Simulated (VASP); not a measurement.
# HgPt (P4/mmm) in VASP: a series of runs, part 2 of 2

VASP 6.6.1. The steps go on from the part before.

### Step 3. Single point, PBEsol

This run uses another cell than the first one, of 16.01 Å³/atom.

INCAR reads:

```
ALGO = Fast
EDIFF = 1E-7
ENCUT = 520
GGA = PS
ISIF = 2
ISMEAR = 0
LASPH = True
LCHARG = False
LREAL = False
LWAVE = False
NBANDS = 18
NELM = 80
PREC = Accurate
SIGMA = 0.1
```

KPOINTS reads:

```
k-points
0
Gamma
  14 14 12
```

POSCAR reads:

```
HgPt
1.0
    2.9068238480      0.0000000000      0.0000000000
    0.0000000000      2.9068238480      0.0000000000
    0.0000000000      0.0000000000      3.7890147653
Hg Pt
1 1
Direct
    0.0000000000      0.0000000000      0.0000000000
    0.5000000000      0.5000000000      0.5000000000
```

Potentials or basis: VASP PAW PBE potentials, release 64 (Hg, Pt).

On the command line:

```bash
> cat potpaw_PBE.64/Hg/POTCAR potpaw_PBE.64/Pt/POTCAR > POTCAR
> mpirun -np 1 vasp_std > vasp.out
```

OUTCAR:

```text
EDIFF = 1E-7
   ENCUT = 520
   GGA = PS
   ISIF = 2
   ISMEAR = 0
   LASPH = True
   LREAL = False
   NELM = 80
   PREC = Accurate

 ion  position               nearest neighbor table
   1  0.000  0.000  0.000-   2 2.80   2 2.80   2 2.80   2 2.80   2 2.80   2 2.80   2 2.80   2 2.80

   2  0.500  0.500  0.500-   1 2.80   1 2.80   1 2.80   1 2.80   1 2.80   1 2.80   1 2.80   1 2.80

  LATTYP: Found a simple tetragonal cell.
 ALAT       =     2.9068238480
 C/A-ratio  =     1.3034896380

  Lattice vectors:

 A1 = (   2.9068238480,   0.0000000000,   0.0000000000)
 A2 = (   0.0000000000,   2.9068238480,   0.0000000000)
 A3 = (   0.0000000000,   0.0000000000,   3.7890147653)

Analysis of symmetry for initial positions (statically):
=====================================================================
 Subroutine PRICEL returns:
 Original cell was already a primitive cell.

 Routine SETGRP: Setting up the symmetry group for a
 simple tetragonal supercell.

 Subroutine GETGRP returns: Found 16 space group operations
 (whereof 16 operations were pure point group operations)
 out of a pool of 16 trial point group operations.

The static configuration has the point symmetry D_4h.

Analysis of symmetry for dynamics (positions and initial velocities):
=====================================================================
 Subroutine PRICEL returns:
 Original cell was already a primitive cell.

 Routine SETGRP: Setting up the symmetry group for a
 simple tetragonal supercell.

 Subroutine GETGRP returns: Found 16 space group operations
 (whereof 16 operations were pure point group operations)
 out of a pool of 16 trial point group operations.

The dynamic configuration has the point symmetry D_4h.

[... 106 lines left out ...]
   POTIM  = 0.5000    time-step for ionic-motion
   TEBEG  =    0.0;   TEEND  =   0.0 temperature during run
   PSTRESS=    0.0 pullay stress
   NELECT =      22.0000    total number of electrons
   NUPDOWN=      -1.0000    fix difference up-down
   EMIN   =  10.00;   EMAX   =-10.00  energy-range for DOS
   EFERMI =   0.00;   METHOD = LEGACY
   ISMEAR =     0;   SIGMA  =   0.10  broadening in eV -4-tet -1-fermi 0-gaus
   EFERMI_NEDOS =   21; number of points for ismear=-14 and -15
   IALGO  =     68    algorithm
   IMIX   =      4    mixing-type and parameters
     AMIX     =   0.40;   BMIX     =  1.00
     AMIX_MAG =   1.60;   BMIX_MAG =  1.00
  volume/ion in A,a.u.               =      16.01       108.03
  Fermi-wavevector in a.u.,A,eV,Ry     =   1.444645  2.729983 28.395349  2.086999
  Thomas-Fermi vector in A             =   2.562917
   LORBIT       =      0    0 simple, 1 ext, 2 COOP (PROOUT), +10 PAW based schemes
   GGA     = PS    functional components
   LHFCALC =     F    Hartree Fock is set to
   AEXX    =    0.0000 exact exchange contribution
   IVDW    =     0    specifies the selected vdW correction
   LEPSILON=     F    determine dielectric tensor
   LRPA    =     F    only Hartree local field effects (RPA)
 non-spin polarized calculation
 RMM-DIIS sequential band-by-band and
 Gauss-broadening in eV      SIGMA  =   0.10
  energy-cutoff  :      520.00
  volume of cell :       32.02
 maximum number of plane-waves:       886
 NGX is ok and might be reduce to    24
   NGX = 11   NGY = 11   NGZ = 15

 number of electron      21.9999999 magnetization

 Free energy of the ion-electron system (eV)
  ---------------------------------------------------
  ext. energy  EPLUGINS =         0.00000000
  ---------------------------------------------------
  free energy    TOTEN  =        -7.41454831 eV

  energy without entropy =       -7.41218415  energy(sigma->0) =       -7.41336623

 E-fermi :   8.1094     XC(G=0): -13.2600

 val. band max:        8.0556429168   @ k =   0.5000   0.2857   0.1667
 cond. band min:       8.1294575814   @ k =   0.2857   0.1429   0.4167
 fundamental gap:      0.0738146646
 Fermi energy:         8.1093850204

 k-point     1 :       0.0000    0.0000    0.0000
  band No.  band energies     occupation
      1      -3.2014      2.00000
      2      -1.1520      2.00000
      3      -0.9749      2.00000
      4       0.7868      2.00000
      5       0.7868      2.00000
      6       1.5529      2.00000
[... 481 lines left out ...]
      5       0.3491      2.00000
      6       1.8233      2.00000
[... 10 lines left out ...]
     17      21.9080      0.00000
     18      22.2503      0.00000

 [... further k-points ...]
[... 5 lines left out ...]
  --------------------------------------------------------------------------------------
  -------------------------------------------------------------------------------------
  Total        3.3113361      3.3113361      3.3992340      0.0000000      0.0000000      0.0000000
  in kB      165.7105331    165.7105331    170.1092467      0.0000000      0.0000000      0.0000000
  external PRESSURE =     167.1767710 kB  Pullay stress =       0.0000000 kB

 VOLUME and BASIS-vectors are now :
 -----------------------------------------------------------------------------
  energy-cutoff  :      520.00
  volume of cell :       32.02
      direct lattice vectors                 reciprocal lattice vectors
     2.906823848  0.000000000  0.000000000     0.344018094  0.000000000  0.000000000
     0.000000000  2.906823848  0.000000000     0.000000000  0.344018094  0.000000000
     0.000000000  0.000000000  3.789014765     0.000000000  0.000000000  0.263920851

 POSITION                                       TOTAL-FORCE (eV/Angst)
 -----------------------------------------------------------------------------------
      0.00000      0.00000      0.00000         0.000000      0.000000      0.000000
      1.45341      1.45341      1.89451         0.000000      0.000000      0.000000
 -----------------------------------------------------------------------------------
    total drift:                                0.000000      0.000000     -0.000000

  FREE ENERGIE OF THE ION-ELECTRON SYSTEM (eV)
  ---------------------------------------------------
  free  energy   TOTEN  =        -7.4145483094 eV

  energy  without entropy=       -7.4121841526  energy(sigma->0) =       -7.41336623
```

OSZICAR:

```text
N       E                     dE             d eps       ncg     rms          rms(c)
DAV:   1     0.149158598085E+03    0.14916E+03   -0.12024E+04  9408   0.123E+03
DAV:   2    -0.465424732570E+01   -0.15381E+03   -0.14599E+03  9470   0.299E+02
DAV:   3    -0.780156440801E+01   -0.31473E+01   -0.31313E+01 10650   0.468E+01
DAV:   4    -0.781341671757E+01   -0.11852E-01   -0.11850E-01 10044   0.265E+00
DAV:   5    -0.781351933088E+01   -0.10261E-03   -0.10261E-03 10020   0.276E-01    0.165E+01
RMM:   6    -0.747987510159E+01    0.33364E+00   -0.42218E-01  9187   0.535E+00    0.109E+01
RMM:   7    -0.742199260959E+01    0.57882E-01   -0.15801E-01  9337   0.284E+00    0.207E+00
RMM:   8    -0.741527443913E+01    0.67182E-02   -0.16130E-02  9619   0.106E+00    0.587E-01
RMM:   9    -0.741456680450E+01    0.70763E-03   -0.12541E-03  9928   0.340E-01    0.978E-02
RMM:  10    -0.741454962613E+01    0.17178E-04   -0.12202E-04 10032   0.841E-02    0.277E-02
RMM:  11    -0.741454826279E+01    0.13633E-05   -0.24455E-05 10050   0.379E-02    0.114E-02
RMM:  12    -0.741454844812E+01   -0.18534E-06   -0.48133E-06 10105   0.185E-02    0.665E-03
RMM:  13    -0.741454825636E+01    0.19176E-06   -0.13542E-06  9814   0.912E-03    0.413E-03
RMM:  14    -0.741454830941E+01   -0.53046E-07   -0.45020E-07  8608   0.556E-03
   1 F= -.74145483E+01 E0= -.74133662E+01  d E =-.236416E-02
```

stdout:

```text
POSCAR found type information on POSCAR HgPt
 POSCAR found :  2 types and       2 ions
 scaLAPACK will be used
 -----------------------------------------------------------------------------
|                                                                             |
|                                                                             |
|     You enforced a specific xc type in the INCAR file but a different       |
|     I HOPE YOU KNOW WHAT YOU ARE DOING!                                     |
|                                                                             |
 -----------------------------------------------------------------------------

 LDA part: xc-table for (Slater+PW92), standard interpolation
 POSCAR, INCAR and KPOINTS ok, starting setup
 FFT: planning ... GRIDC
 FFT: planning ... GRID_SOFT
 FFT: planning ... GRID
 WAVECAR not read
 entering main loop
```

It took 1.8 min on 1 thread of Oxide Virtual Turin-like, shared host; peak memory 0.23 GiB.

What came out:

* Free energy: -7.4145 eV
* Pressure: 16.7 GPa
* Band gap on the k mesh: zero (bands 11 and 12 overlap by 4.01 eV)

Caveat: the cell stands under pressure; the PAW data sets were made with another functional, which shifts forces and pressure a little; spin-orbit coupling is left out, which moves the levels of the heavy elements.

### Step 4. Single point, PBEsol

This run uses another cell than the first one, of 16.48 Å³/atom.

INCAR reads:

```
  PREC = Accurate
  ENCUT = 520
  EDIFF = 1E-7
  ISMEAR = 0
  SIGMA = 0.1
  LREAL = F
  LASPH = T
  NELM = 100
  ALGO = Fast
  ISIF = 2
  LWAVE = F
  LCHARG = F
  GGA = PS
  NBANDS = 18
```

KPOINTS reads:

```
regular mesh
0
Gamma
  14 14 12
```

POSCAR reads:

```
HgPt
1.0
    2.9363410012      0.0000000000      0.0000000000
    0.0000000000      2.9363410012      0.0000000000
    0.0000000000      0.0000000000      3.8232620869
Hg Pt
1 1
Direct
    0.0000000000      0.0000000000      0.0000000000
    0.5000000000      0.5000000000      0.5000000000
```

Potentials or basis: VASP PAW PBE potentials, release 64 (Hg, Pt).

On the command line:

```bash
> cat potpaw_PBE.64/Hg/POTCAR potpaw_PBE.64/Pt/POTCAR > POTCAR
> mpirun -np 1 vasp_std > vasp.out
```

OUTCAR:

```text
PREC = Accurate
   ENCUT = 520
   EDIFF = 1E-7
   ISMEAR = 0
   LREAL = F
   LASPH = T
   NELM = 100
   ISIF = 2
   GGA = PS

 ion  position               nearest neighbor table
   1  0.000  0.000  0.000-   2 2.82   2 2.82   2 2.82   2 2.82   2 2.82   2 2.82   2 2.82   2 2.82

   2  0.500  0.500  0.500-   1 2.82   1 2.82   1 2.82   1 2.82   1 2.82   1 2.82   1 2.82   1 2.82

  LATTYP: Found a simple tetragonal cell.
 ALAT       =     2.9363410012
 C/A-ratio  =     1.3020497569

  Lattice vectors:

 A1 = (   2.9363410012,   0.0000000000,   0.0000000000)
 A2 = (   0.0000000000,   2.9363410012,   0.0000000000)
 A3 = (   0.0000000000,   0.0000000000,   3.8232620869)

Analysis of symmetry for initial positions (statically):
=====================================================================
 Subroutine PRICEL returns:
 Original cell was already a primitive cell.

 Routine SETGRP: Setting up the symmetry group for a
 simple tetragonal supercell.

 Subroutine GETGRP returns: Found 16 space group operations
 (whereof 16 operations were pure point group operations)
 out of a pool of 16 trial point group operations.

[... 157 lines left out ...]
  ---------------------------------------------------
  ext. energy  EPLUGINS =         0.00000000
  ---------------------------------------------------
  free energy    TOTEN  =        -7.49225186 eV

  energy without entropy =       -7.48972192  energy(sigma->0) =       -7.49098689

 E-fermi :   7.6611     XC(G=0): -13.0882

 val. band max:        7.6363674411   @ k =   0.4286   0.0714   0.4167
 cond. band min:       7.6722115739   @ k =   0.2857   0.1429   0.4167
 fundamental gap:      0.0358441328
 Fermi energy:         7.6610800111

 k-point     1 :       0.0000    0.0000    0.0000
  band No.  band energies     occupation
      1      -3.3114      2.00000
      2      -1.3440      2.00000
      3      -1.1561      2.00000
      4       0.4908      2.00000
      5       0.4908      2.00000
      6       1.1985      2.00000
[... 481 lines left out ...]
      5       0.0843      2.00000
      6       1.5221      2.00000
[... 10 lines left out ...]
     17      21.2152      0.00000
     18      21.5701      0.00000

 [... further k-points ...]
[... 5 lines left out ...]
  --------------------------------------------------------------------------------------
  -------------------------------------------------------------------------------------
  Total        1.9208228      1.9208228      1.9977785      0.0000000      0.0000000      0.0000000
  in kB       93.3578503     93.3578503     97.0981327      0.0000000      0.0000000      0.0000000
  external PRESSURE =      94.6046111 kB  Pullay stress =       0.0000000 kB

 VOLUME and BASIS-vectors are now :
 -----------------------------------------------------------------------------
  energy-cutoff  :      520.00
  volume of cell :       32.96
      direct lattice vectors                 reciprocal lattice vectors
     2.936341001  0.000000000  0.000000000     0.340559901  0.000000000  0.000000000
     0.000000000  2.936341001  0.000000000     0.000000000  0.340559901  0.000000000
     0.000000000  0.000000000  3.823262087     0.000000000  0.000000000  0.261556748

 POSITION                                       TOTAL-FORCE (eV/Angst)
 -----------------------------------------------------------------------------------
      0.00000      0.00000      0.00000         0.000000      0.000000      0.000000
      1.46817      1.46817      1.91163         0.000000      0.000000      0.000000
 -----------------------------------------------------------------------------------
    total drift:                                0.000000      0.000000     -0.000000

  FREE ENERGIE OF THE ION-ELECTRON SYSTEM (eV)
  ---------------------------------------------------
  free  energy   TOTEN  =        -7.4922518648 eV

  energy  without entropy=       -7.4897219237  energy(sigma->0) =       -7.49098689
```

Wall time 2.5 min (1 thread of Oxide Virtual Turin-like, shared host); peak memory 0.23 GiB.

Results:

```yaml
Free_energy: -7.4923 eV
Pressure: 9.5 GPa
Band_gap_on_the_k_mesh: zero (bands 11 and 12 overlap by 3.94 eV)
```

Stress tensor (GPa, compression positive):
```
9.34 0.00 0.00
0.00 9.34 0.00
0.00 0.00 9.71
```

Levels at points of the mesh, in eV from the Fermi level:
| k point | band 7 | band 8 | band 9 | band 10 | band 11 | band 12 | band 13 | band 14 | band 15 | band 16 |
| --- | --- | --- | --- | --- | --- | --- | --- | --- | --- | --- |
| (0.00, 0.00, 0.00) | -4.11 | -3.12 | -1.18 | -1.18 | -0.89 | 1.34 | 6.82 | 8.58 | 8.58 | 14.62 |
| (0.50, 0.00, 0.00) | -4.24 | -4.05 | -3.50 | -2.48 | -1.77 | 0.89 | 8.78 | 9.92 | 10.31 | 10.95 |
| (0.50, 0.50, 0.00) | -1.55 | -1.55 | -1.46 | -0.24 | -0.24 | 0.03 | 4.29 | 5.56 | 9.39 | 10.18 |
| (0.00, 0.00, 0.50) | -6.38 | -4.63 | -2.52 | -2.30 | -2.30 | -1.06 | 13.92 | 13.92 | 14.40 | 14.52 |
| (0.50, 0.00, 0.50) | -3.69 | -2.09 | -1.59 | -1.39 | -1.18 | -1.07 | 2.78 | 3.29 | 13.48 | 13.77 |
| (0.50, 0.50, 0.50) | -4.66 | -4.66 | -1.76 | 0.04 | 1.84 | 5.35 | 6.04 | 6.04 | 6.12 | 6.12 |

Caveat: the cell stands under pressure; the PAW data sets were made with another functional, which shifts forces and pressure a little; spin-orbit coupling is left out, which moves the levels of the heavy elements.

### Step 5. Summary

| cell | further INCAR settings | gap on the mesh (eV) | pressure (GPa) |
| --- | --- | --- | --- |
| a = 2.855, b = 2.855, c = 3.731 Å, 2 atoms | ALGO = Fast; EDIFF = 1e-06; NBANDS = 18 | none | 32.3 |
| a = 2.907, b = 2.907, c = 3.789 Å, 2 atoms | ALGO = Fast; EDIFF = 1e-07; NBANDS = 18 | none | 16.7 |
| a = 2.936, b = 2.936, c = 3.823 Å, 2 atoms | ALGO = Fast; EDIFF = 1e-07; NBANDS = 18 | none | 9.5 |

Alike in all rows: task single point; level PBEsol; potentials or basis VASP PAW PBE potentials, release 64 (Hg, Pt); no spin polarisation; k mesh 14 × 14 × 12; cutoff (eV) 520; smearing gaussian 0.1 eV.

Caveats: the cell stands under pressure; the PAW data sets were made with another functional, which shifts forces and pressure a little; spin-orbit coupling is left out, which moves the levels of the heavy elements.

Total energies depend on the potentials used, so only differences within one code and one set of settings carry meaning.

The gap in the log of VASP goes by the Fermi energy; the results here count the filled bands.